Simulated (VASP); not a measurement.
# MgI2 (P-3m1) in VASP: notebook

Runs on MgI2. Level: LDA. Tasks: phonons, equation of state.

Everything below comes from runs of VASP 6.6.1. Logs are shortened: lines on timing, memory, paths and dates and some standing lists are left out, and cuts for length are marked.

## (1) The structure

The structure is trigonal, space group P-3m1 (No. 164). The conventional cell has a = 4.140 Å, b = 4.140 Å, c = 6.880 Å, α = 90.00°, β = 90.00°, γ = 120.00°. I (site symmetry 3m) is surrounded by 3 Mg at 2.94 Å. Mg (site symmetry -3m) is surrounded by 6 I at 2.94 Å.

## (2) Phonons, LDA

Contents of POSCAR:

```
MgI2
1.0
    4.1400000000      0.0000000000      0.0000000000
   -2.0700000000      3.5853451717      0.0000000000
    0.0000000000      0.0000000000      6.8800000000
I Mg
2 1
Direct
    0.6666666667      0.3333333333      0.7500000000
    0.3333333333      0.6666666667      0.2500000000
    0.0000000000      0.0000000000      0.0000000000
```

Contents of INCAR.step1:

```
SYSTEM = MgI2
PREC = Accurate
ENCUT = 600
EDIFF = 1E-8
ISMEAR = 0
SIGMA = 0.02
LREAL = .FALSE.
LASPH = .TRUE.
NELM = 60
ALGO = Normal
ISIF = 3
LWAVE = .FALSE.
LCHARG = .FALSE.
IBRION = 2
NSW = 40
EDIFFG = -0.002
KPAR = 4
```

Contents of INCAR.step2:

```
SYSTEM = MgI2
PREC = Accurate
ENCUT = 600
EDIFF = 1E-8
ISMEAR = 0
SIGMA = 0.02
LREAL = .FALSE.
LASPH = .TRUE.
NELM = 60
ALGO = Normal
ISIF = 2
LWAVE = .FALSE.
LCHARG = .FALSE.
IBRION = 8
NSW = 1
LEPSILON = .TRUE.
KPAR = 4
```

Contents of KPOINTS:

```
regular mesh
0
G
  8 8 4
  0 0 0
```

Potentials or basis: VASP PAW LDA potentials, release 64 (I, Mg).

Command:

```sh
$ cat potpaw_LDA.64/I/POTCAR potpaw_LDA.64/Mg/POTCAR > POTCAR
$ cp INCAR.step1 INCAR
$ mpirun -np 4 vasp_std > vasp.out
$ cp CONTCAR POSCAR
$ cp INCAR.step2 INCAR
$ mpirun -np 4 vasp_std > vasp.out
```

OUTCAR:

```text
SYSTEM = MgI2
   PREC = Accurate
   ENCUT = 600
   EDIFF = 1E-8
   ISMEAR = 0
   LREAL = .FALSE.
   LASPH = .TRUE.
   NELM = 60
   ISIF = 2
   IBRION = 8
   NSW = 1
   LEPSILON = .TRUE.

 ion  position               nearest neighbor table
   1  0.667  0.333  0.752-   3 2.88   3 2.88   3 2.88
   2  0.333  0.667  0.248-   3 2.88   3 2.88   3 2.88
   3  0.000  0.000  0.000-   1 2.88   2 2.88   1 2.88   2 2.88   1 2.88   2 2.88

  LATTYP: Found a hexagonal cell.
 ALAT       =     4.0714320066
 C/A-ratio  =     1.6418101350

  Lattice vectors:

 A1 = (   4.0714320066,   0.0000000000,   0.0000000000)
 A2 = (  -2.0357160033,   3.5259635475,   0.0000000000)
 A3 = (   0.0000000000,   0.0000000000,   6.6845183322)

Analysis of symmetry for initial positions (statically):
=====================================================================
 Subroutine PRICEL returns:
 Original cell was already a primitive cell.

 Routine SETGRP: Setting up the symmetry group for a
 hexagonal supercell.

 Subroutine GETGRP returns: Found 12 space group operations
 (whereof 12 operations were pure point group operations)
 out of a pool of 24 trial point group operations.

The static configuration has the point symmetry D_3d.

Analysis of symmetry for dynamics (positions and initial velocities):
=====================================================================
 Subroutine PRICEL returns:
 Original cell was already a primitive cell.

 Routine SETGRP: Setting up the symmetry group for a
 hexagonal supercell.

 Subroutine GETGRP returns: Found 12 space group operations
 (whereof 12 operations were pure point group operations)
 out of a pool of 24 trial point group operations.

The dynamic configuration has the point symmetry D_3d.

 Subroutine INISYM returns: Found 12 space group operations
 (whereof 12 operations are pure point group operations),
[... 614 lines left out ...]
  x     0.00000     0.00000     0.00000     0.00000     0.00000     0.00000
  y     0.00000     0.00000     0.00000     0.00000     0.00000     0.00000
  z     0.00000     0.00000     0.00000     0.00000     0.00000     0.00000

 PIEZOELECTRIC TENSOR (including local field effects)  for field in x, y, z        (C/m^2)
          XX          YY          ZZ          XY          YZ          ZX
  --------------------------------------------------------------------------------
  x     0.00000     0.00000     0.00000     0.00000     0.00000     0.00000
  y     0.00000     0.00000     0.00000     0.00000     0.00000     0.00000
  z     0.00000     0.00000     0.00000     0.00000     0.00000     0.00000

 BORN EFFECTIVE CHARGES (including local field effects) (in |e|, cummulative output)
 ---------------------------------------------------------------------------------
 ion    1
    1    -1.22772    -0.00000    -0.00000
    2    -0.00000    -1.22772     0.00000
    3    -0.00000    -0.00000    -0.82494
 ion    2
    1    -1.22772    -0.00000     0.00000
    2    -0.00000    -1.22772     0.00000
    3    -0.00000     0.00000    -0.82494
 ion    3
    1     2.45543     0.00000     0.00000
    2     0.00000     2.45543     0.00000
    3     0.00000     0.00000     1.64988

 INTERNAL STRAIN TENSOR FOR ION    3 for displacements in x,y,z  (eV/Angst):
          X           Y           Z          XY          YZ          ZX
  --------------------------------------------------------------------------------
  x     0.00000     0.00000     0.00000     0.00000     0.00000     0.00000
  y     0.00000     0.00000     0.00000     0.00000     0.00000     0.00000
  z     0.00000     0.00000     0.00000     0.00000     0.00000     0.00000

 SECOND DERIVATIVES (NOT SYMMETRIZED)
 ------------------------------------
               1X          1Y          1Z          2X          2Y          2Z          3X          3Y          3Z
  1X    -1.802736   -0.000000    0.000000    0.395717    0.000000    0.000000    1.407019    0.000000    0.000000
  1Y    -0.000000   -1.802736   -0.000000    0.000000    0.395717    0.000000    0.000000    1.407019    0.000000
  1Z     0.000000    0.000000   -4.395099   -0.000000    0.000000    1.399938    0.000000    0.000000    2.995161
  2X     0.395717    0.000000    0.000000   -1.802736   -0.000000    0.000000    1.407019    0.000000    0.000000
  2Y     0.000000    0.395717    0.000000   -0.000000   -1.802736   -0.000000    0.000000    1.407019    0.000000
  2Z    -0.000000    0.000000    1.399938    0.000000    0.000000   -4.395099    0.000000    0.000000    2.995161
  3X     1.410006    0.000000    0.000000    1.410006    0.000000    0.000000   -2.820012   -0.000000    0.000000
  3Y     0.000000    1.410006    0.000000    0.000000    1.410006    0.000000   -0.000000   -2.820012    0.000000
  3Z     0.000000   -0.000000    2.995760    0.000000   -0.000000    2.995760    0.000000    0.000000   -5.991519

 Eigenvectors and eigenvalues of the dynamical matrix
 ----------------------------------------------------

   1 f  =    8.125042 THz    51.051142 2PiTHz  271.022214 cm-1    33.602457 meV
             X         Y         Z           dx          dy          dz
      2.035716  1.175321  5.028074     0.000000   -0.000000   -0.209017
     -0.000000  2.350642  1.656444    -0.000000   -0.000000   -0.209017
      0.000000  0.000000  0.000000    -0.000000    0.000000    0.955313
[... 43 lines left out ...]
   9 f/i=    0.001668 THz     0.010478 2PiTHz    0.055628 cm-1     0.006897 meV
             X         Y         Z           dx          dy          dz
      2.035716  1.175321  5.028074    -0.076957    0.671168    0.000000
     -0.000000  2.350642  1.656444    -0.076957    0.671168    0.000000
      0.000000  0.000000  0.000000    -0.033643    0.293414    0.000000

--------------------------------------------------------------------------------------------------------

 MACROSCOPIC STATIC DIELECTRIC TENSOR IONIC CONTRIBUTION
 ------------------------------------------------------
           4.034434     0.000000    -0.000000
           0.000000     4.034434     0.000000
          -0.000000     0.000000     0.856781
 ------------------------------------------------------

 ELASTIC MODULI CONTR FROM IONIC RELAXATION (kBar)
 Direction    XX          YY          ZZ          XY          YZ          ZX
 --------------------------------------------------------------------------------
 XX         -80.9459    -74.6676   -159.3226     -0.0000     15.5345      0.0000
 YY         -74.6676    -80.9459   -159.3226     -0.0000    -15.5345     -0.0000
 ZZ        -159.3226   -159.3226   -326.2405     -0.0000     -0.0000     -0.0000
 XY          -0.0000     -0.0000     -0.0000     -3.1391      0.0000     22.1435
 YZ          15.5345    -15.5345     -0.0000      0.0000    -76.8744     -0.0000
 ZX           0.0000     -0.0000     -0.0000     22.1435     -0.0000   -156.2001
 --------------------------------------------------------------------------------

 PIEZOELECTRIC TENSOR IONIC CONTR  for field in x, y, z        (C/m^2)
          XX          YY          ZZ          XY          YZ          ZX
  --------------------------------------------------------------------------------
  x     0.00000     0.00000     0.00000     0.00000     0.00000    -0.00000
  y    -0.00000    -0.00000    -0.00000     0.00000     0.00000    -0.00000
  z    -0.00000    -0.00000    -0.00000    -0.00000     0.00000    -0.00000
```

OUTCAR.step1:

```text
SYSTEM = MgI2
   PREC = Accurate
   ENCUT = 600
   EDIFF = 1E-8
   ISMEAR = 0
   LREAL = .FALSE.
   LASPH = .TRUE.
   NELM = 60
[... 771 lines left out ...]
  -------------------------------------------------------------------------------------
  Total       -0.0022810     -0.0022810     -0.0002246      0.0000000      0.0000000      0.0000000
  in kB       -0.0380840     -0.0380840     -0.0037496      0.0000000      0.0000000      0.0000000
  external PRESSURE =      -0.0266392 kB  Pullay stress =       0.0000000 kB
[... 18 lines left out ...]
  FREE ENERGIE OF THE ION-ELECTRON SYSTEM (eV)
  ---------------------------------------------------
  free  energy   TOTEN  =        -9.0973773251 eV

  energy  without entropy=       -9.0973773251  energy(sigma->0) =       -9.09737733

 reached required accuracy - stopping structural energy minimisation
```

It took 3.9 min on 4 MPI ranks of Intel Xeon 6975P-C (Granite Rapids), shared host; peak memory 0.65 GiB.

What came out:

```
Relaxed volume                                          : 31.99 Å³/atom
Relaxed cell                                            : a = 4.071 Å, b = 4.071 Å, c = 6.685 Å, α = 90.00°, β = 90.00°, γ = 120.00°
Space group after relaxing (to 0.05 Å)                  : P-3m1 (No. 164)
Electronic dielectric tensor (diagonal)                 : 4.75, 4.75, 4.33
Born charges (mean of the diagonal)                     : I -1.09; Mg +2.19 e
Highest phonon frequency at Γ, LO-TO splitting left out : 271 cm⁻¹
```

Step by step:
```
step  energy change (eV)  largest force (eV/Å)  pressure (GPa)  volume (Å³)
   1              0.0000                0.3878           -2.11       102.12
   2             -0.0500                0.0204            0.19        95.63
   3             -0.0502                0.0078            0.02        96.02
   4             -0.0504                0.0027            0.01        96.06
   5             -0.0505                0.0061           -0.01        96.13
   6             -0.0505                0.0065           -0.01        96.13
   7             -0.0505                0.0062            0.00        96.11
   8             -0.0505                0.0052            0.01        96.02
   9             -0.0505                0.0032            0.03        95.86
  10             -0.0505                0.0041            0.02        95.94
  11             -0.0505                0.0003            0.00        95.96
```

Final structure:
```yaml
crystal:
  lattice:
    - [4.07143, 0.00000, 0.00000]
    - [-2.03572, 3.52596, 0.00000]
    - [0.00000, 0.00000, 6.68452]
  atoms:
    - { symbol: I, position: [0.66667, 0.33333, 0.75220] }
    - { symbol: I, position: [0.33333, 0.66667, 0.24780] }
    - { symbol: Mg, position: [0.00000, 0.00000, 0.00000] }
```

Phonon frequencies in cm⁻¹ (negative: imaginary):
```tsv
q point	frequencies
(0.000, 0.000, 0.000)	0 0 0 69 69 111 186 186 271
```

Electronic dielectric tensor:
```
4.75 0.00 0.00
0.00 4.75 0.00
0.00 0.00 4.33
```

Born effective charge tensors (e):
atom 1, I
```
-1.23  0.00  0.00
 0.00 -1.23  0.00
 0.00  0.00 -0.82
```
atom 2, I
```
-1.23  0.00  0.00
 0.00 -1.23  0.00
 0.00  0.00 -0.82
```
atom 3, Mg
```
2.46 0.00 0.00
0.00 2.46 0.00
0.00 0.00 1.65
```

The run has no spin-orbit coupling, so splittings on I are missing.

(Continued in part 2 of 2.)
